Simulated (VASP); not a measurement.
# HfTeSe (P3m1) in VASP: single point with PBEsol+D3(BJ)

Aim: the single point of HfTeSe with PBEsol+D3(BJ).

Everything below comes from runs of VASP 6.6.1. Logs are shortened: lines on timing, memory, paths and dates and some standing lists are left out, and cuts for length are marked.

### 1 The cell of the first run

The structure is trigonal, space group P3m1 (No. 156). The conventional cell has a = 3.985 Å, b = 3.985 Å, c = 6.945 Å, α = 90.00°, β = 90.00°, γ = 120.00°. Hf (site symmetry 3m) has 3 Se at 2.74 Å and 3 Te at 2.96 Å within 3.6 Å. Within 4.3 Å of Te (site symmetry 3m) lie 3 Hf at 2.96 Å and 6 Te at 3.98 Å and 6 Se at 4.07 to 4.26 Å. Within 3.6 Å of Se (site symmetry 3m) lie 3 Hf at 2.74 Å.

### 2 Single point, PBEsol+D3(BJ)

INCAR reads:

```
SYSTEM = HfTeSe
PREC = Accurate
ENCUT = 500
EDIFF = 1E-6
ISMEAR = 0
SIGMA = 0.01
LREAL = .False.
LASPH = .True.
NELM = 120
ALGO = Normal
ISIF = 2
LWAVE = .False.
LCHARG = .True.
GGA = PS
IVDW = 12
LELF = .True.
LVHAR = .True.
NBANDS = 18
GGA_COMPAT = .False.
```

KPOINTS reads:

```
regular mesh
0
Gamma
  5 5 3
  0 0 0
```

POSCAR reads:

```
HfTeSe
1.0
    3.9849382060      0.0000000000      0.0000000000
   -1.9924742329      3.4510563558      0.0000000000
    0.0000000000      0.0000000000      6.9454913815
Hf Te Se
1 1 1
Direct
    0.0000000000      0.0000000000      0.9817700000
    0.6666666667      0.3333333333      0.2507200000
    0.3333333333      0.6666666667      0.7675200000
```

Potentials or basis: VASP PAW PBE potentials, release 64 (Hf_pv, Te, Se).

The run is started by

```sh
> cat potpaw_PBE.64/Hf_pv/POTCAR potpaw_PBE.64/Te/POTCAR potpaw_PBE.64/Se/POTCAR > POTCAR
> mpirun -np 1 vasp_std > vasp.out
```

OUTCAR:

```text
SYSTEM = HfTeSe
   PREC = Accurate
   ENCUT = 500
   EDIFF = 1E-6
   ISMEAR = 0
   LREAL = .False.
   LASPH = .True.
   NELM = 120
   ISIF = 2
   GGA = PS
   IVDW = 12
 IVDW          = 12

 ion  position               nearest neighbor table
   1  0.000  0.000  0.982-   3 2.74   3 2.74   3 2.74   2 2.96   2 2.96   2 2.96
   2  0.667  0.333  0.251-   1 2.96   1 2.96   1 2.96
   3  0.333  0.667  0.768-   1 2.74   1 2.74   1 2.74

  LATTYP: Found a hexagonal cell.
 ALAT       =     3.9849382060
 C/A-ratio  =     1.7429357803

  Lattice vectors:

 A1 = (   3.9849382060,   0.0000000000,   0.0000000000)
 A2 = (  -1.9924742329,   3.4510563558,   0.0000000000)
 A3 = (   0.0000000000,   0.0000000000,   6.9454913815)

Analysis of symmetry for initial positions (statically):
=====================================================================
 Subroutine PRICEL returns:
 Original cell was already a primitive cell.

 Routine SETGRP: Setting up the symmetry group for a
 hexagonal supercell.

 Subroutine GETGRP returns: Found  6 space group operations
 (whereof  6 operations were pure point group operations)
 out of a pool of 24 trial point group operations.

The static configuration has the point symmetry C_3v.

Analysis of symmetry for dynamics (positions and initial velocities):
=====================================================================
 Subroutine PRICEL returns:
 Original cell was already a primitive cell.

 Routine SETGRP: Setting up the symmetry group for a
 hexagonal supercell.

 Subroutine GETGRP returns: Found  6 space group operations
 (whereof  6 operations were pure point group operations)
 out of a pool of 24 trial point group operations.

The dynamic configuration has the point symmetry C_3v.

 Subroutine INISYM returns: Found  6 space group operations
 (whereof  6 operations are pure point group operations),
 and found     1 'primitive' translations

----------------------------------------------------------------------------------------

                                     Primitive cell

  volume of cell :      95.5161

  direct lattice vectors                    reciprocal lattice vectors
     3.984938206  0.000000000  0.000000000     0.250944920  0.144883547  0.000000000
    -1.992474233  3.451056356  0.000000000     0.000000000  0.289766349  0.000000000
     0.000000000  0.000000000  6.945491382     0.000000000  0.000000000  0.143978294

  length of vectors
     3.984938206  3.984939590  6.945491382     0.289766450  0.289766349  0.143978294

[... 69 lines left out ...]
   EDIFF  = 0.1E-05   stopping-criterion for ELM
   LREAL  =      F    real-space projection
   EDIFFG = 0.1E-04   stopping-criterion for IOM
   NSW    =      0    number of steps for IOM
   IBRION =     -1    ionic relax: 0-MD 1-quasi-New 2-CG
   NFREE  =      0    steps in history (QN), initial steepest desc. (CG)
   ISIF   =      2    stress and relaxation
   ISYM   =      2    0-nonsym 1-usesym 2-fastsym
   POTIM  = 0.5000    time-step for ionic-motion
   TEBEG  =    0.0;   TEEND  =   0.0 temperature during run
   PSTRESS=    0.0 pullay stress
   NELECT =      22.0000    total number of electrons
   NUPDOWN=      -1.0000    fix difference up-down
   EMIN   =  10.00;   EMAX   =-10.00  energy-range for DOS
   EFERMI =   0.00;   METHOD = LEGACY
   ISMEAR =     0;   SIGMA  =   0.01  broadening in eV -4-tet -1-fermi 0-gaus
   EFERMI_NEDOS =   21; number of points for ismear=-14 and -15
   IALGO  =     38    algorithm
   IMIX   =      4    mixing-type and parameters
     AMIX     =   0.40;   BMIX     =  1.00
     AMIX_MAG =   1.60;   BMIX_MAG =  1.00
  volume/ion in A,a.u.               =      31.84       214.86
  Fermi-wavevector in a.u.,A,eV,Ry     =   1.003514  1.896367 13.701621  1.007041
  Thomas-Fermi vector in A             =   2.136071
   LORBIT       =      0    0 simple, 1 ext, 2 COOP (PROOUT), +10 PAW based schemes
   GGA     = PS    functional components
   LHFCALC =     F    Hartree Fock is set to
   AEXX    =    0.0000 exact exchange contribution
   IVDW    =    12    specifies the selected vdW correction
   LEPSILON=     F    determine dielectric tensor
   LRPA    =     F    only Hartree local field effects (RPA)
 non-spin polarized calculation
 Gauss-broadening in eV      SIGMA  =   0.01
  energy-cutoff  :      500.00
  volume of cell :       95.52
 maximum number of plane-waves:      2449
 NGX is ok and might be reduce to    30
   NGX = 15   NGY = 15   NGZ = 25

 number of electron      22.0000005 magnetization

 Free energy of the ion-electron system (eV)
  ---------------------------------------------------
  ext. energy  EPLUGINS =         0.00000000
  ---------------------------------------------------
  free energy    TOTEN  =       -20.78714315 eV

  energy without entropy =      -20.78711740  energy(sigma->0) =      -20.78713028

 E-fermi :   3.3940     XC(G=0):  -9.0013

 val. band max:        3.3780638086   @ k =   0.0000   0.0000   0.0000
 cond. band min:       3.4126470467   @ k =   0.4000   0.0000   0.3333
 fundamental gap:      0.0345832381
 Fermi energy:         3.3939548038

 k-point     1 :       0.0000    0.0000    0.0000
  band No.  band energies     occupation
      1     -28.6414      2.00000
      2     -28.6152      2.00000
      3     -28.6152      2.00000
      4      -9.9403      2.00000
      5      -7.7279      2.00000
      6      -1.5446      2.00000
[... 229 lines left out ...]
      5      -6.9395      2.00000
      6      -1.3811      2.00000
[... 10 lines left out ...]
     17       8.3163      0.00000
     18       9.1267      0.00000

------------------------ aborting loop because EDIFF is reached ----------------------------------------

 Edisp (eV)   -1.01271

 E8    (eV) :    -0.7019

  FORCE on cell =-STRESS in cart. coord.  units (eV):
  Direction    XX          YY          ZZ          XY          YZ          ZX
  --------------------------------------------------------------------------------------
  -------------------------------------------------------------------------------------
  Total      -4.66866    -4.66866    -4.20226     0.00001     0.00000    -0.00000
  in kB     -78.31170   -78.31164   -70.48825     0.00012     0.00000    -0.00000
  external pressure =      -75.70 kB  Pullay stress =        0.00 kB

 VOLUME and BASIS-vectors are now :
 -----------------------------------------------------------------------------
  energy-cutoff  :      500.00
  volume of cell :       95.52
      direct lattice vectors                 reciprocal lattice vectors
     3.984938206  0.000000000  0.000000000     0.250944920  0.144883547  0.000000000
    -1.992474233  3.451056356  0.000000000     0.000000000  0.289766349  0.000000000
     0.000000000  0.000000000  6.945491382     0.000000000  0.000000000  0.143978294

 POSITION                                       TOTAL-FORCE (eV/Angst)
 -----------------------------------------------------------------------------------
      0.00000      0.00000      6.81888         0.000000      0.000000      0.058672
      1.99247      1.15035      1.74137        -0.000000      0.000000     -0.819419
     -0.00000      2.30070      5.33080        -0.000000     -0.000000      0.760747
 -----------------------------------------------------------------------------------
    total drift:                               -0.000015      0.000004      0.000031

  FREE ENERGIE OF THE ION-ELECTRON SYSTEM (eV)
  ---------------------------------------------------
  free  energy   TOTEN  =       -21.7998513678 eV

  energy  without entropy=      -21.7998256149  energy(sigma->0) =      -21.79983849
```

stdout:

```text
POSCAR found type information on POSCAR HfTeSe
 POSCAR found :  3 types and       3 ions
 scaLAPACK will be used
 -----------------------------------------------------------------------------
|                                                                             |
|                                                                             |
|     You enforced a specific xc type in the INCAR file but a different       |
|     I HOPE YOU KNOW WHAT YOU ARE DOING!                                     |
|                                                                             |
 -----------------------------------------------------------------------------

 LDA part: xc-table for (Slater+PW92), standard interpolation
 POSCAR, INCAR and KPOINTS ok, starting setup
 FFT: planning ... GRIDC
 FFT: planning ... GRID_SOFT
 FFT: planning ... GRID
 WAVECAR not read
 entering main loop
```

It took 53 s on 1 thread of Intel Xeon 8259CL, shared host; peak memory 0.23 GiB.

What came out:

| Quantity | Value |
| --- | --- |
| Free energy | -21.7999 eV |
| Pressure | -7.6 GPa |
| Largest force | 0.819 eV/Å |
| Band gap on the k mesh | 0.03 eV (least direct gap 0.74 eV) |
| Dispersion energy per atom | -0.338 eV |

Forces in eV/Å, atoms in the order of the input:
```
Hf   0.000  0.000  0.059
Te   0.000  0.000 -0.819
Se   0.000  0.000  0.761
```

Levels at points of the mesh, in eV from the valence-band top:
| k point | band 9 | band 10 | band 11 | band 12 | band 13 | band 14 |
| --- | --- | --- | --- | --- | --- | --- |
| (0.00, 0.00, 0.00) | -0.74 | 0.00 | 0.00 | 0.74 | 0.74 | 1.03 |

Caveat: three body term missing; the cell stands under tension; the PAW data sets were made with another functional, which shifts forces and pressure a little; spin-orbit coupling is left out, which moves the levels of the heavy elements; an odd mesh through Γ misses points on the zone boundary, where band edges can lie.
